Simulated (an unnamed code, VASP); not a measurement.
## MgSe in two plane-wave programs

Aim: how closely do two programs agree when they are given the same cell, functional and k mesh? The cell comes out of the VASP series on this material, whose earlier steps may have relaxed, scaled or displaced it; both programs get it as it stands.

Method: plane waves, with VASP 6.6.1 beside it; relaxation of cell and atoms at LDA, in the unnamed code.

### 1. The structure

The structure is cubic, space group Fm-3m (No. 225). The conventional cell has a = 5.383 Å, b = 5.383 Å, c = 5.383 Å, α = 90.00°, β = 90.00°, γ = 90.00°. Se has 6 Mg at 2.69 Å nearest. Mg has 6 Se at 2.69 Å nearest. Farther neighbours and most contacts between anions are not listed.

Structure file:

```cif
data_structure
_symmetry_space_group_name_H-M 'Fm-3m'
_symmetry_Int_Tables_number 225
_cell_length_a 5.3834
_cell_length_b 5.3834
_cell_length_c 5.3834
_cell_angle_alpha 90.000
_cell_angle_beta 90.000
_cell_angle_gamma 90.000
_cell_volume 156.02
loop_
_atom_site_label
_atom_site_type_symbol
_atom_site_symmetry_multiplicity
_atom_site_Wyckoff_symbol
_atom_site_fract_x
_atom_site_fract_y
_atom_site_fract_z
_atom_site_occupancy
Se1 Se 4 b 0.50000 0.00000 0.00000 1
Mg1 Mg 4 a 0.00000 0.00000 0.00000 1
```

### 2. The unnamed code: relaxation of cell and atoms, LDA

The unnamed code runs on its default PAW (the set named soft_2) files.

The relaxed volume is the usual yardstick between codes: its relative difference is about their pressure difference at one cell divided by the bulk modulus.

The input, input.yaml:

```yaml
crystal:
  lattice:
    - [0.0, 2.691695591, 2.691695591]
    - [2.691695591, 0.0, 2.691695591]
    - [2.691695591, 2.691695591, 0.0]
  atoms:
    - { symbol: Se, position: [0.5, 0.5, 0.5] }
    - { symbol: Mg, position: [0.0, 0.0, 0.0] }
hamiltonian:
  xc: lda
  pseudopotentials: { kind: paw }
kpoints:
  mp_grid: { grid: [8, 8, 8] }
scf:
  occupations: { method: gaussian, width: 0.03 }
relax:
  f_tol: 0.01
  max_steps: 60
  cell: { stress_tol: 0.05 }
output:
  forces: true
  stress: true
```

The run is started by

```
$ dft run input.yaml --threads 4 --pin off --max-ram 9216MiB --backend cpu --events-out ev --progress --plain --runs-dir out
```

Numbers of over 12 decimals in the logs are rounded to 6 here.

Output:

```text
Engine: dft, aarch64-unknown-linux-gnu
Pseudopotentials: kind: paw
Pseudopotential: Se, paw, valence charge 16, recommended cutoff 420 eV (normal), Se.paw
Pseudopotential: Mg, paw, valence charge 10, recommended cutoff 420 eV (normal), Mg.paw
Functional definition: SPW92
  exchange = slater_x
  correlation = pw_c
Crystal: 2 atoms, lattice volume = 39.004 Å³
Basis set: ecut = 420 eV, 749 PW (Γ)
Bands: 17, of which v1, the nominal top of the filled ones, is band 13 counted from 1 (12 counted from 0)
Symmetry: 48 space group operations
Space group: Fm-3m (ITA 225), of the structure as read, at distance tolerance 3.4e-5 Å
k-points: 29 of 512
Non-local potential: Se, projectors of the file, l = 0: 2, l = 1: 2, l = 2: 3, l = 3: 1
Non-local potential: Mg, projectors of the file, l = 0: 3, l = 1: 2, l = 2: 1
PAW form: soft (Blöchl's): semilocal exchange-correlation on the pseudo side does not see the compensation charge
PAW frozen core: Se, regenerated for the run's functional, and the local potential with it (the file was generated under x = pbe(κ = 0.804, μ = 0.219515), c = pbe(β = 0.066725))
PAW frozen core: Mg, regenerated for the run's functional, and the local potential with it (the file was generated under x = pbe(κ = 0.804, μ = 0.219515), c = pbe(β = 0.066725))
PAW one-centre angular grid: Se, 590 points (default); XC on 64 Gauss nodes
PAW one-centre angular grid: Mg, 110 points (default); XC on 64 Gauss nodes
Initial density: superposition of atomic densities (neutral atoms: chi_scale 0, normalization atom), corrected by the library's trained network
Initial wavefunctions: pseudopotential atomic-orbital guess
Functional: x = slater, c = lda
SCF iter   1: F=—  HF=-7287.452018 eV  |F-HF|=—  |Δ(HF+E_count)|=         —  Δρ=6.16e-3  dr2=5.33e-3  ethr=1.77e-3  ⟨swp⟩=5.9  Hψ=2370  notcnv=0
preconditioner: auto → none  [insulator: Δε(μ)=1.723 eV  Ē_g=11.424 eV  σ=0.030 eV  W_gap=1.00  n_scr=14 (ndim 8)  ℏωp=16.8 eV  f_vac=0.000  D(μ)=0.00/eV (n_scr^D=0)  ε∞_Penn≈3.2]
SCF iter   2: F=—  HF=-7287.447645 eV  |F-HF|=—  |Δ(HF+E_count)|=   4.37e-3  Δρ=2.32e-3  dr2=1.06e-3  ethr=2.05e-5  ⟨swp⟩=2.0  Hψ=1203  notcnv=0
SCF iter   3: F=—  HF=-7287.447261 eV  |F-HF|=—  |Δ(HF+E_count)|=   3.84e-4  Δρ=5.70e-4  dr2=7.71e-5  ethr=4.06e-6  ⟨swp⟩=2.0  Hψ=858  notcnv=0
SCF iter   4: F=—  HF=-7287.447234 eV  |F-HF|=—  |Δ(HF+E_count)|=   2.71e-5  Δρ=1.26e-4  dr2=4.09e-6  ethr=2.97e-7  ⟨swp⟩=2.0  Hψ=841  notcnv=0
iter 5 did not close the SCF: its close was put off for the readings that it lacked (scf_convergence_deferred on its scf_iter line)
SCF iter   5: F=-7287.447233 eV  HF=-7287.447233 eV  |F-HF|=1.88e-8  |Δ(HF+E_count)|=   1.36e-6  Δρ=1.85e-5  dr2=9.65e-8  ethr=1.57e-8  ⟨swp⟩=2.0  Hψ=832  notcnv=0
SCF iter   6: F=-7287.447233 eV  HF=-7287.447233 eV  |F-HF|=4.18e-10  |Δ(HF+E_count)|=   4.79e-9  Δρ=3.45e-6  dr2=3.67e-9  ethr=3.71e-10  ⟨swp⟩=3.0  Hψ=1618  notcnv=0
SCF 1 converged in 6 iterations: F = -7287.447233 eV  dr2 = 3.67e-9
  greatest PAW one-centre occupation: 1.000 electrons in one spin orbital (limit 2), on the Mg atom at site 1 (counted from 0), in its partial waves of l = 0
relax step   1: F+E_penalty+E_count = -7287.44723255 eV  Δ(F+E_penalty+E_count) = +0.000e0 eV  max|allowed force component| = 7.535e-30 eV/Å  Δτ_max = 0.0000 Å  P = +0.313 GPa  Ω = 39.004 Å³  (6 SCF iters, dr2 threshold 1.00e-7 eV, accepted)
[...]
relax step   2: F+E_penalty+E_count = -7287.44737264 eV  Δ(F+E_penalty+E_count) = -1.401e-4 eV  max|allowed force component| = 2.104e-30 eV/Å  Δτ_max = 0.0000 Å  P = -0.043 GPa  Ω = 39.204 Å³  energy of the carried Pulay correction = -2.702e-5 eV  (3 SCF iters, dr2 threshold 2.00e-7 eV, accepted)
[...]
relax step   3: F+E_penalty+E_count = -7287.44739481 eV  Δ(F+E_penalty+E_count) = -2.218e-5 eV  max|allowed force component| = 4.725e-30 eV/Å  Δτ_max = 0.0000 Å  P = -0.043 GPa  Ω = 39.204 Å³  stress off target by 4.32e-2 GPa  SCF on the basis re-selected at this cell (its energy is not comparable with the rows above)  (5 SCF iters)
basis re-selected at this cell: Δ(F+E_penalty+E_count) = -2.218e-5 eV, ΔP = +0.000 GPa vs the last step (what re-selecting the basis moved, of the pressure what is left beyond the Pulay correction that the steps carried, after the strain that the cell walked since its last selection, with what the two solves' SCF thresholds leave and, on support functions, any second-order correction that the steps lacked; it is no m [...]
SCF converged after 5 iterations
Free energy (F): -7287.447395 eV
Harris-Foulkes:  -7287.447395 eV  (|F-HF|=1.82e-12)
Internal energy: -7287.447395 eV  (E = F + TS)
E sigma→0 (E₀):  -7287.447395 eV
Fermi energy:    8.788959 eV
--- Per-component energies (eV) ---
  E_band       = -697.328675
  E_kinetic    = 198.670609
  E_local      = -3785.736320  (includes V_loc(G=0)·N_el)
  E_nonlocal   = -494.174888
  E_hartree    = 1668.406222
  E_xc         = -134.422525
  E_vxc        = -138.579605  (∫ρ·V_xc dr)
  E_paw        = -2097.751092  (= ΣΔE_a)
  E_vpaw       = 185.679719  (= ΣTr[D̂ρ^β])
  E_aug_tail   = -0.000624  (compensation charges beyond the density's cutoff)
  E_ewald      = -2644.806618
  E_core_change = 2.367842  (= ΣΔE_core)
  E_smearing   = -0.000000  (= −TS)
  E_closure    = -0.000000  (closes the sum)
  Σ components = -7287.447395   (vs F -7287.447395, Δ=0.00e0)
--- Forces (eV/Å), atoms counted from 1 ---
  atom   1  Se     0.00000000    -0.00000000    -0.00000000
  atom   2  Mg    -0.00000000     0.00000000     0.00000000
  max |Σ_I F_I| component: 8.43e-30 eV/Å
--- Stress (GPa, compression-positive) ---
       -0.043173      -0.000000      -0.000000
       -0.000000      -0.043173      -0.000000
       -0.000000      -0.000000      -0.043173
  P = ⅓ Tr σ = -0.0432 GPa (-0.432 kbar)
--- Relaxed structure (2 steps of the walk, 2 accepted, 1 SCFs on fresh bases) ---
  F+E_penalty+E_count = -7287.44739481 eV   max|allowed force component| = 4.725e-30 eV/Å   (the final SCF, on the basis selected at the relaxed cell)
  cell:  # Å, volume = 39.2038 Å³
    - [0, 2.696286, 2.696286]
    - [2.696286, 0, 2.696286]
    - [2.696286, 2.696286, 0]
  atoms:
    - { symbol: Se, position: [0.5, 0.5, 0.5] }
    - { symbol: Mg, position: [0, 0, 0] }
```

Elapsed: 0.99 s, on 4 threads of Arm Neoverse V2, shared host; peak memory 0.3 GiB.

### 3. VASP: relaxation of cell and atoms, LDA

The same cell, functional (in two slightly different forms), mesh and smearing now go to VASP, with its own data sets and cutoff.

Lines of VASP's logs that name or quote its potential files are left out.

The input, INCAR:

```
SYSTEM = MgSe
PREC = Accurate
ENCUT = 450
EDIFF = 1E-06
NELM = 100
ISMEAR = 0
SIGMA = 0.03
LREAL = .FALSE.
ALGO = Normal
GGA = CA
NBANDS = 10
LORBIT = 11
LWAVE = .FALSE.
LCHARG = .FALSE.
KPAR = 4
IBRION = 2
NSW = 50
ISIF = 3
EDIFFG = -0.006
```

The input, POSCAR:

```
MgSe
1.0
    0.0000000000      2.6916955910      2.6916955910
    2.6916955910      0.0000000000      2.6916955910
    2.6916955910      2.6916955910      0.0000000000
Se Mg
1 1
Direct
    0.5000000000      0.5000000000      0.5000000000
    0.0000000000      0.0000000000      0.0000000000
```

The input, KPOINTS:

```
Automatic mesh
0
Gamma
8 8 8
0 0 0
```

PAW data sets: Se and Mg (LDA family, release 64).

The run is started by

```
$ mpirun -np 4 vasp_std
```

Output:

```text
[banner, memory and clock lines left out]
running    4 mpi-ranks, on    1 nodes
 distrk:  each k-point on    1 cores,    4 groups
 distr:  one band on    1 cores,    1 groups

 POSCAR found type information on POSCAR SeMg
 POSCAR found :  2 types and       2 ions
 LDA part: xc-table for (Slater(with rela. corr.)+CA(PZ))
 , standard interpolation
 POSCAR, INCAR and KPOINTS ok, starting setup
 FFT: planning ... GRIDC
 FFT: planning ... GRID_SOFT
 FFT: planning ... GRID
 WAVECAR not read
 entering main loop
       N       E                     dE             d eps       ncg     rms          rms(c)
DAV:   1     0.187206888394E+02    0.18721E+02   -0.32403E+03   604   0.574E+02
DAV:   2    -0.782139737419E+01   -0.26542E+02   -0.25523E+02   774   0.938E+01
DAV:   3    -0.892625990873E+01   -0.11049E+01   -0.11036E+01   706   0.213E+01
DAV:   4    -0.893087480109E+01   -0.46149E-02   -0.46147E-02   656   0.165E+00
DAV:   5    -0.893089828275E+01   -0.23482E-04   -0.23482E-04   700   0.115E-01    0.314E+00
DAV:   6    -0.865416438512E+01    0.27673E+00   -0.50406E-01   616   0.283E+00    0.197E+00
DAV:   7    -0.860473479835E+01    0.49430E-01   -0.19825E-01   632   0.185E+00    0.954E-01
DAV:   8    -0.860134297761E+01    0.33918E-02   -0.91278E-03   646   0.508E-01    0.247E-01
DAV:   9    -0.860120279266E+01    0.14018E-03   -0.37537E-04   640   0.983E-02    0.118E-01
DAV:  10    -0.860119238900E+01    0.10404E-04   -0.12703E-04   660   0.503E-02    0.423E-02
DAV:  11    -0.860119035544E+01    0.20336E-05   -0.60136E-06   628   0.123E-02    0.832E-03
DAV:  12    -0.860119028934E+01    0.66103E-07   -0.39241E-07   342   0.348E-03
   1 F= -.86011903E+01 E0= -.86011903E+01  d E =-.860119E+01
 curvature:   0.00 expect dE= 0.000E+00 dE for cont linesearch  0.000E+00
 trial: gam= 0.00000 g(F)=  0.287E-61 g(S)=  0.643E-08 ort = 0.000E+00 (trialstep = 0.100E+01)
 search vector abs. value=  0.653E-08
 reached required accuracy - stopping structural energy minimisation
```

From OUTCAR (step 3):

```text
ion  position               nearest neighbor table
   1  0.500  0.500  0.500-   2 2.69   2 2.69   2 2.69   2 2.69   2 2.69   2 2.69
   2  0.000  0.000  0.000-   1 2.69   1 2.69   1 2.69   1 2.69   1 2.69   1 2.69

  LATTYP: Found a face centered cubic cell.
 ALAT       =     5.3833911820

 Subroutine GETGRP returns: Found 48 space group operations
 (whereof 48 operations were pure point group operations)

The static configuration has the point symmetry O_h .

 Found     29 irreducible k-points:

   k-points           NKPTS =     29   k-points in BZ     NKDIM =     29   number of bands    NBANDS=     10

   dimension x,y,z NGX =    28 NGY =   28 NGZ =   28
   dimension x,y,z NGXF=    56 NGYF=   56 NGZF=   56

   ENCUT  =  450.0 eV  33.07 Ry    5.75 a.u.   6.58  6.58  6.58*2*pi/ulx,y,z

   NELECT =       8.0000    total number of electrons

 k-points in reciprocal lattice and weights: Automatic mesh
   0.00000000  0.00000000  0.00000000       0.002
   0.12500000  0.00000000  0.00000000       0.016
   0.25000000  0.00000000  0.00000000       0.016
   0.37500000  0.00000000  0.00000000       0.016
   0.50000000  0.00000000  0.00000000       0.008
   0.12500000  0.12500000  0.00000000       0.012
   0.25000000  0.12500000  0.00000000       0.047
   0.37500000  0.12500000  0.00000000       0.047
   0.50000000  0.12500000  0.00000000       0.047
[...]
-0.37500000  0.50000000  0.12500000       0.023
  -0.25000000  0.50000000  0.25000000       0.012

 average (electrostatic) potential at core
       1 -59.5569       2 -37.5970

 E-fermi :   3.6797

 k-point     1 :       0.0000    0.0000    0.0000
  band No.  band energies     occupation
      1      -9.6833      2.00000
      2       3.4992      2.00000
      3       3.4992      2.00000
      4       3.4992      2.00000
      5       6.1556      0.00000
      6      10.8437      0.00000
      7      10.8437      0.00000
      8      10.8437      0.00000
      9      13.5042      0.00000
    ...

 k-point     2 :       0.1250    0.0000    0.0000
  band No.  band energies     occupation
      1      -9.5413      2.00000
      2       2.2237      2.00000
      3       3.3898      2.00000
      4       3.3898      2.00000
      5       7.1319      0.00000
      6      10.5494      0.00000
      7      11.0861      0.00000
      8      11.0861      0.00000
      9      12.4644      0.00000
    ...

 k-point     3 :       0.2500    0.0000    0.0000
  band No.  band energies     occupation
      1      -9.1586      2.00000
      2       0.3421      2.00000
      3       3.1543      2.00000
      4       3.1543      2.00000
      5       7.6086      0.00000
      6      10.5303      0.00000
      7      10.5303      0.00000
      8      11.3643      0.00000
      9      13.0834      0.00000
    ...

  Total        0.0002981      0.0002981      0.0002981     -0.0000000      0.0000000     -0.0000000
  in kB        0.0122451      0.0122451      0.0122451     -0.0000000      0.0000000     -0.0000000
  external PRESSURE =       0.0122451 kB  Pullay stress =       0.0000000 kB

  energy-cutoff  :      450.00
  volume of cell :       39.00
      direct lattice vectors                 reciprocal lattice vectors
     0.000000000  2.691695591  2.691695591    -0.185756518  0.185756518  0.185756518
     2.691695591  0.000000000  2.691695591     0.185756518 -0.185756518  0.185756518
     2.691695591  2.691695591  0.000000000     0.185756518  0.185756518 -0.185756518

 POSITION                                       TOTAL-FORCE (eV/Angst)
 -----------------------------------------------------------------------------------
      2.69170      2.69170      2.69170         0.000000     -0.000000     -0.000000
      0.00000      0.00000      0.00000        -0.000000      0.000000      0.000000
 -----------------------------------------------------------------------------------
    total drift:                                0.000000      0.000000      0.000000

  FREE ENERGIE OF THE ION-ELECTRON SYSTEM (eV)
  ---------------------------------------------------
  free  energy   TOTEN  =        -8.6011902893 eV

  energy  without entropy=       -8.6011902893  energy(sigma->0) =       -8.60119029

 reached required accuracy - stopping structural energy minimisation

 total charge
# of ion       s       p       d       tot
------------------------------------------
    1        1.439   2.519   0.013   3.972
    2        0.151   0.136   0.038   0.325
--------------------------------------------------
tot          1.590   2.655   0.051   4.296

[... 3 further parts left out ...]
```

### 4. Differences

Known differences besides the PAW data sets themselves: the two LDA forms differ slightly; both relaxations stop at a tolerance, which leaves soft axes loose, and VASP keeps its plane-wave basis; the data sets hold 26 valence electrons in the unnamed code (default PAW (the set named soft_2) files) and 8 in VASP; the cutoff is 420 eV in the unnamed code and 450 eV in VASP; the unnamed code makes its cores anew for this functional, VASP keeps those of its LDA data sets; the unnamed code adds a Pulay correction to the stress that steers its cell, VASP none. Total energies have different zeros and are not compared.

The two programs side by side:

| quantity | unnamed code | VASP | difference |
| --- | --- | --- | --- |
| volume (Å³) | 39.20 | 39.00 | +0.51 % |
| edge a after relaxation, in the typed setting (Å) | 3.813 | 3.807 | +0.17 % |

The walks stopped with -0.04 GPa left in the unnamed code and 0.00 GPa in VASP; each walk ends within a tolerance, so the volume difference is uncertain by about these residues over the bulk modulus, most in soft cells.

### 5. Results

| Quantity | Value |
| --- | --- |
| difference in volume (relaxation of cell and atoms, LDA) | 0.51 % |

**Reading.** The difference in volume is 0.51 % (relaxation of cell and atoms, LDA), within the 1.2 % picked in this series as the mark of a large difference, as far as the stopping tolerances let one tell. Differences of this kind measure data sets and numerical settings, not the functional's error against experiment.

[Lines on the potential files, build, host, timing and source positions are cut from VASP's logs without a mark.]

[Logs are printed without paths, hosts, clocks, repeated set-up lines and the standing remarks that a program may print on its own settings, such as how far it seeks lower states.]

[Hosts, paths, dates, database ids (printed as entryN), source tags and the programs' standing remarks are cut or masked in the printed files.]
